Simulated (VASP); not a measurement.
A run of VASP 6.6.1 is set up as follows.

File INCAR:

```
SYSTEM = AgCNO
PREC = Accurate ; ENCUT = 600
EDIFF = 1E-6 ; ISMEAR = 0
SIGMA = 0.01 ; LREAL = .FALSE.
LASPH = .TRUE. ; NELM = 120
ALGO = Normal ; ISIF = 2
LWAVE = .FALSE. ; LCHARG = .FALSE.
GGA = PS ; IVDW = 13
NBANDS = 36 ; GGA_COMPAT = .FALSE.
```

The input KPOINTS:

```
regular mesh
0
G
  4 3 3
  0 0 0
```

Contents of POSCAR:

```
AgCNO
1.0
    3.6350480000      0.0000000000      0.0000000000
    0.0000000000      6.6343700000      0.0000000000
   -0.3756770000      0.0000000000      5.8519280000
Ag C N O
2 2 2 2
Direct
    0.0000000000      0.5000000000      0.0000000000
    0.0000000000      0.0000000000      0.0000000000
    0.7046350000      0.7500000000      0.5992850000
    0.2953650000      0.2500000000      0.4007150000
    0.1581480000      0.2500000000      0.2063770000
    0.8418520000      0.7500000000      0.7936230000
    0.4313050000      0.2500000000      0.5918280000
    0.5686950000      0.7500000000      0.4081720000
```

Potentials or basis: VASP PAW PBE potentials, release 64 (Ag, C, N, O).

Command:

```console
$ cat potpaw_PBE.64/Ag/POTCAR potpaw_PBE.64/C/POTCAR potpaw_PBE.64/N/POTCAR potpaw_PBE.64/O/POTCAR > POTCAR
$ mpirun -np 1 vasp_std > vasp.out
```

(1) Predict the largest force.

(2) What does it give for the dispersion energy per atom?

(3) Predict the band gap on the k mesh.

(4) What does it give for the pressure?

Answers

(1) 0.550 eV/Å.

(2) -0.090 eV.

(3) 3.05 eV (least direct gap 3.24 eV).

(4) -3.7 GPa.

Caveat: the k points lie up to 0.43 Å⁻¹ apart; the PAW data sets were made with another functional, which shifts forces and pressure a little.

The PBEsol+D4 single point behind this (8 atoms in its input) took 2.7 min of wall time on one MPI rank of Intel Xeon 8481C. The host was shared, so the time is rough.
